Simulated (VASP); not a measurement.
# CaWO4 (I4_1/a) in VASP: single point with r2SCAN

Aim: the single point of CaWO4 with r2SCAN.

Everything below comes from runs of VASP 6.6.1. Logs are shortened: lines on timing, memory, paths and dates and some standing lists are left out, and cuts for length are marked.

## Step 1: The cell of the first run

Symmetry: I4_1/a, No. 88, tetragonal system. The conventional cell has a = 5.243 Å, b = 5.243 Å, c = 11.374 Å, α = 90.00°, β = 90.00°, γ = 90.00°. Ca (site symmetry -4) has 8 O at 2.44 to 2.47 Å within 3.2 Å. W (site symmetry -4) has 4 O at 1.79 Å within 2.4 Å. Within 2.5 Å of O (site symmetry 1) lie 1 W at 1.79 Å and 2 Ca at 2.44 to 2.47 Å.

## Step 2: Single point, r2SCAN

Input file POSCAR:

```
CaWO4
1.0
   -2.6214500000      2.6214500000      5.6868500000
    2.6214500000     -2.6214500000      5.6868500000
    2.6214500000      2.6214500000     -5.6868500000
Ca W O
2 2 8
Direct
    0.7500000000      0.2500000000      0.5000000000
    0.0000000000      0.0000000000      0.0000000000
    0.2500000000      0.7500000000      0.5000000000
    0.5000000000      0.5000000000      0.0000000000
    0.0942744811      0.9889441588      0.4116679147
    0.7389441588      0.8272762441      0.3946696777
    0.5772762441      0.6826065663      0.5883320853
    0.4326065663      0.3442744811      0.6053303223
    0.6557255189      0.2610558412      0.0883320853
    0.0110558412      0.4227237559      0.1053303223
    0.1727237559      0.5673934337      0.9116679147
    0.3173934337      0.9057255189      0.8946696777
```

Input file INCAR.step1:

```
PREC = Accurate
ENCUT = 520
ISMEAR = 0
SIGMA = 0.01
LREAL = False
LASPH = True
NELM = 100
NBANDS = 60
GGA = PE
ALGO = Normal
EDIFF = 1E-4
LWAVE = True
LCHARG = False
```

Input file INCAR.step2:

```
PREC = Accurate
ENCUT = 520
EDIFF = 1E-6
ISMEAR = 0
SIGMA = 0.01
LREAL = False
LASPH = True
NELM = 100
ALGO = Normal
ISIF = 2
LWAVE = False
LCHARG = True
METAGGA = R2SCAN
LMIXTAU = True
LELF = True
LVHAR = True
NBANDS = 60
ISTART = 1
```

Input file KPOINTS:

```
regular mesh
0
Gamma
  4 4 4
```

Potentials or basis: VASP PAW PBE potentials, release 64 (Ca_sv, W_sv, O).

Started as:

```sh
$ cat potpaw_PBE.64/Ca_sv/POTCAR potpaw_PBE.64/W_sv/POTCAR potpaw_PBE.64/O/POTCAR > POTCAR
$ cp INCAR.step1 INCAR
$ mpirun -np 1 vasp_std > vasp.out
$ cp INCAR.step2 INCAR
$ mpirun -np 1 vasp_std > vasp.out
```

OUTCAR:

```text
PREC = Accurate
   ENCUT = 520
   EDIFF = 1E-6
   ISMEAR = 0
   LREAL = False
   LASPH = True
   NELM = 100
   ISIF = 2
   METAGGA = R2SCAN
   ISTART = 1

 ion  position               nearest neighbor table
   1  0.750  0.250  0.500-   9 2.44   6 2.44  11 2.44   8 2.44   7 2.47  12 2.47  10 2.47   5 2.47

   2  0.000  0.000  0.000-   5 2.44  10 2.44   7 2.44  12 2.44  11 2.47   8 2.47   6 2.47   9 2.47

   3  0.250  0.750  0.500-  12 1.79   7 1.79  10 1.79   5 1.79
   4  0.500  0.500  0.000-   8 1.79  11 1.79   6 1.79   9 1.79
   5  0.094  0.989  0.412-   3 1.79   2 2.44   1 2.47
   6  0.739  0.827  0.395-   4 1.79   1 2.44   2 2.47
   7  0.577  0.683  0.588-   3 1.79   2 2.44   1 2.47
   8  0.433  0.344  0.605-   4 1.79   1 2.44   2 2.47
   9  0.656  0.261  0.088-   4 1.79   1 2.44   2 2.47
  10  0.011  0.423  0.105-   3 1.79   2 2.44   1 2.47
  11  0.173  0.567  0.912-   4 1.79   1 2.44   2 2.47
  12  0.317  0.906  0.895-   3 1.79   2 2.44   1 2.47

  LATTYP: Found a body centered tetragonal cell.
 ALAT       =     5.2429000000
 C/A-ratio  =     2.1693528391

  Lattice vectors:

 A1 = (  -2.6214500000,   2.6214500000,   5.6868500000)
 A2 = (   2.6214500000,  -2.6214500000,   5.6868500000)
 A3 = (   2.6214500000,   2.6214500000,  -5.6868500000)

Analysis of symmetry for initial positions (statically):
=====================================================================
 Subroutine PRICEL returns:
 Original cell was already a primitive cell.

 Routine SETGRP: Setting up the symmetry group for a
 body centered tetragonal supercell.

 Subroutine GETGRP returns: Found  8 space group operations
 (whereof  4 operations were pure point group operations)
 out of a pool of 16 trial point group operations.

The static configuration has the point symmetry S_4 .
 The point group associated with its full space group is C_4h.

Analysis of symmetry for dynamics (positions and initial velocities):
=====================================================================
 Subroutine PRICEL returns:
 Original cell was already a primitive cell.

 Routine SETGRP: Setting up the symmetry group for a
 body centered tetragonal supercell.

 Subroutine GETGRP returns: Found  8 space group operations
 (whereof  4 operations were pure point group operations)
 out of a pool of 16 trial point group operations.

The dynamic configuration has the point symmetry S_4 .
 The point group associated with its full space group is C_4h.

 Subroutine INISYM returns: Found  8 space group operations
 (whereof  4 operations are pure point group operations),
 and found     1 'primitive' translations

----------------------------------------------------------------------------------------

                                     Primitive cell

  volume of cell :     156.3201

  direct lattice vectors                    reciprocal lattice vectors
    -2.621450000  2.621450000  5.686850000     0.000000000  0.190734136  0.087922136
     2.621450000 -2.621450000  5.686850000     0.190734136  0.000000000  0.087922136
     2.621450000  2.621450000 -5.686850000     0.190734136  0.190734136  0.000000000

  length of vectors
     6.788539101  6.788539101  6.788539101     0.210023362  0.210023362  0.269738801

  position of ions in fractional coordinates (direct lattice)
     0.750000000  0.250000000  0.500000000
     0.000000000  0.000000000  0.000000000
     0.250000000  0.750000000  0.500000000
     0.500000000  0.500000000  0.000000000
     0.094274481  0.988944159  0.411667915
     0.738944159  0.827276244  0.394669678
     0.577276244  0.682606566  0.588332085
     0.432606566  0.344274481  0.605330322
     0.655725519  0.261055841  0.088332085
     0.011055841  0.422723756  0.105330322
     0.172723756  0.567393434  0.911667915
     0.317393434  0.905725519  0.894669678

  ion indices of the primitive-cell ions
   primitive index   ion index
                 1           1
                 2           2
                 3           3
                 4           4
                 5           5
                 6           6
                 7           7
                 8           8
                 9           9
                10          10
                11          11
                12          12

----------------------------------------------------------------------------------------

 KPOINTS: regular mesh

Automatic generation of k-mesh.
 Grid dimensions read from file:
 generate k-points for:    4    4    4

 Generating k-lattice:

  Cartesian coordinates                     Fractional coordinates (reciprocal lattice)
     0.000000000  0.047683534  0.021980534     0.250000000  0.000000000  0.000000000
     0.047683534  0.000000000  0.021980534     0.000000000  0.250000000  0.000000000
     0.047683534  0.047683534  0.000000000     0.000000000  0.000000000  0.250000000

  Length of vectors
     0.052505840  0.052505840  0.067434700

  Shift w.r.t. Gamma in fractional coordinates (k-lattice)
     0.000000000  0.000000000  0.000000000

 Subroutine IBZKPT returns following result:
 ===========================================

 Found     14 irreducible k-points:

 Following reciprocal coordinates:
            Coordinates               Weight
  0.000000  0.000000  0.000000      1.000000
  0.250000  0.000000  0.000000      8.000000
  0.500000  0.000000  0.000000      4.000000
  0.250000  0.250000  0.000000      8.000000
  0.500000  0.250000 -0.000000      8.000000
  0.500000 -0.250000 -0.250000      8.000000
 -0.250000  0.250000  0.000000      4.000000
  0.500000  0.500000  0.000000      2.000000
  0.250000  0.250000  0.250000      2.000000
 -0.250000  0.250000  0.250000      4.000000
  0.500000  0.500000  0.250000      4.000000
 -0.250000  0.500000  0.250000      8.000000
 -0.250000 -0.250000  0.250000      2.000000
  0.500000  0.500000  0.500000      1.000000
   k-points           NKPTS =     14   k-points in BZ     NKDIM =     14   number of bands    NBANDS=     60
   number of dos      NEDOS =    301   number of ions     NIONS =     12
   total plane-waves  NPLWV = 125000
   dimension x,y,z NGX =    50 NGY =   50 NGZ =   50
   dimension x,y,z NGXF=   100 NGYF=  100 NGZF=  100
   ions per type =               2   2   8
   NGX,Y,Z   is equivalent  to a cutoff of  12.24, 12.24, 12.24 a.u.
   NGXF,Y,Z  is equivalent  to a cutoff of  24.49, 24.49, 24.49 a.u.
 SYSTEM =  unknown system
   PREC   = accura    normal or accurate (medium, high low for compatibility)
   ISTART =      1    job   : 0-new  1-cont  2-samecut
   ICHARG =      0    charge: 1-file 2-atom 10-const
   ISPIN  =      1    spin polarized calculation?
   LNONCOLLINEAR =      F non collinear calculations
   LSORBIT =      F    spin-orbit coupling
   LASPH  =      T    aspherical Exc in radial PAW
   ENCUT  =  520.0 eV  38.22 Ry    6.18 a.u.  12.62 12.62 12.62*2*pi/ulx,y,z
   NELM   =    100;   NELMIN=  2; NELMDL=  0     # of ELM steps
   EDIFF  = 0.1E-05   stopping-criterion for ELM
   LREAL  =      F    real-space projection
   EDIFFG = 0.1E-04   stopping-criterion for IOM
   NSW    =      0    number of steps for IOM
   IBRION =     -1    ionic relax: 0-MD 1-quasi-New 2-CG
   NFREE  =      0    steps in history (QN), initial steepest desc. (CG)
   ISIF   =      2    stress and relaxation
   ISYM   =      2    0-nonsym 1-usesym 2-fastsym
   POTIM  = 0.5000    time-step for ionic-motion
   TEBEG  =    0.0;   TEEND  =   0.0 temperature during run
   PSTRESS=    0.0 pullay stress
   NELECT =      96.0000    total number of electrons
   NUPDOWN=      -1.0000    fix difference up-down
   EMIN   =  10.00;   EMAX   =-10.00  energy-range for DOS
   EFERMI =   0.00;   METHOD = LEGACY
   ISMEAR =     0;   SIGMA  =   0.01  broadening in eV -4-tet -1-fermi 0-gaus
   EFERMI_NEDOS =   21; number of points for ismear=-14 and -15
   IALGO  =     38    algorithm
   IMIX   =      4    mixing-type and parameters
     AMIX     =   0.40;   BMIX     =  1.00
     AMIX_MAG =   1.60;   BMIX_MAG =  1.00
  volume/ion in A,a.u.               =      13.03        87.91
  Fermi-wavevector in a.u.,A,eV,Ry     =   1.391533  2.629617 26.345844  1.936365
  Thomas-Fermi vector in A             =   2.515363
   LORBIT       =      0    0 simple, 1 ext, 2 COOP (PROOUT), +10 PAW based schemes
   METAGGA = R2SCAN    functional components
   LHFCALC =     F    Hartree Fock is set to
   AEXX    =    0.0000 exact exchange contribution
   IVDW    =     0    specifies the selected vdW correction
   LEPSILON=     F    determine dielectric tensor
   LRPA    =     F    only Hartree local field effects (RPA)
 non-spin polarized calculation
 Gauss-broadening in eV      SIGMA  =   0.01
  energy-cutoff  :      520.00
  volume of cell :      156.32
 maximum number of plane-waves:      4237
   NGX = 25   NGY = 25   NGZ = 25

 number of electron      95.9999989 magnetization

 Free energy of the ion-electron system (eV)
  ---------------------------------------------------
  ext. energy  EPLUGINS =         0.00000000
  ---------------------------------------------------
  free energy    TOTEN  =      -198.68890960 eV

  energy without entropy =     -198.68890960  energy(sigma->0) =     -198.68890960

 E-fermi :   1.9878     XC(G=0): -11.1661

 val. band max:        1.8464811578   @ k =   0.0000   0.0000   0.0000
 cond. band min:       6.4426606482   @ k =   0.0000   0.0000   0.0000
 fundamental gap:      4.5961794903
 Fermi energy:         1.9878390610

 k-point     1 :       0.0000    0.0000    0.0000
  band No.  band energies     occupation
      1     -73.6181      2.00000
      2     -73.6173      2.00000
      3     -37.3581      2.00000
      4     -37.3533      2.00000
      5     -37.3533      2.00000
      6     -37.3465      2.00000
[... 871 lines left out ...]
     59       9.9898      0.00000
     60       9.9911      0.00000

------------------------ aborting loop because EDIFF is reached ----------------------------------------

  FORCE on cell =-STRESS in cart. coord.  units (eV):
  Direction    XX          YY          ZZ          XY          YZ          ZX
  --------------------------------------------------------------------------------------
  -------------------------------------------------------------------------------------
  Total        2.5934299      2.5934299      2.0203236     -0.0000017      0.0000000      0.0000000
  in kB       26.5809304     26.5809304     20.7069721     -0.0000177      0.0000000      0.0000000
  external PRESSURE =      24.6229443 kB  Pullay stress =       0.0000000 kB

 VOLUME and BASIS-vectors are now :
 -----------------------------------------------------------------------------
  energy-cutoff  :      520.00
  volume of cell :      156.32
      direct lattice vectors                 reciprocal lattice vectors
    -2.621450000  2.621450000  5.686850000     0.000000000  0.190734136  0.087922136
     2.621450000 -2.621450000  5.686850000     0.190734136  0.000000000  0.087922136
     2.621450000  2.621450000 -5.686850000     0.190734136  0.190734136  0.000000000

 POSITION                                       TOTAL-FORCE (eV/Angst)
 -----------------------------------------------------------------------------------
     -0.00000      2.62145      2.84342        -0.000000      0.000000     -0.000000
      0.00000      0.00000      0.00000        -0.000000      0.000000     -0.000000
      2.62145     -0.00000      2.84342        -0.000000      0.000000     -0.000000
      0.00000      0.00000      5.68685        -0.000000      0.000000     -0.000000
      3.42450     -1.26616      3.81901         0.209998     -0.325867      0.255599
      1.26616      0.80305      6.66243         0.325867      0.209998      0.255599
      1.81840      1.26616      3.81901        -0.209998      0.325867      0.255599
      1.35529      1.81840      0.97558        -0.325867     -0.209998      0.255599
     -0.80305      1.26616      4.71127        -0.209998      0.325867     -0.255599
      1.35529     -0.80305      1.86784        -0.325867     -0.209998     -0.255599
      3.42450      1.35529     -0.97558         0.209998     -0.325867     -0.255599
      3.88761      0.80305      1.86784         0.325867      0.209998     -0.255599
 -----------------------------------------------------------------------------------
    total drift:                                0.000000      0.000000     -0.000000

  FREE ENERGIE OF THE ION-ELECTRON SYSTEM (eV)
  ---------------------------------------------------
  free  energy   TOTEN  =      -198.6889095952 eV

  energy  without entropy=     -198.6889095952  energy(sigma->0) =     -198.68890960
```

Run time: 13 min. Hardware: 1 thread of Intel Xeon Platinum 8259CL at 2.50GHz (Skylake/Cascade Lake), shared host; peak memory 0.44 GiB.

Results:

| Item | Value |
| --- | --- |
| Free energy | -198.6889 eV |
| Pressure | 2.5 GPa |
| Largest force | 0.464 eV/Å |
| Band gap on the k mesh | 4.60 eV |

Forces on the atoms (eV/Å):
```
Ca   0.000  0.000  0.000
Ca   0.000  0.000  0.000
W    0.000  0.000  0.000
W    0.000  0.000  0.000
O    0.210 -0.326  0.256
O    0.326  0.210  0.256
O   -0.210  0.326  0.256
O   -0.326 -0.210  0.256
O   -0.210  0.326 -0.256
O   -0.326 -0.210 -0.256
O    0.210 -0.326 -0.256
O    0.326  0.210 -0.256
```

Caveat: the PAW data sets were made with another functional, which shifts forces and pressure a little; spin-orbit coupling is left out, which moves the levels of the heavy elements. A k mesh can miss the band edges.
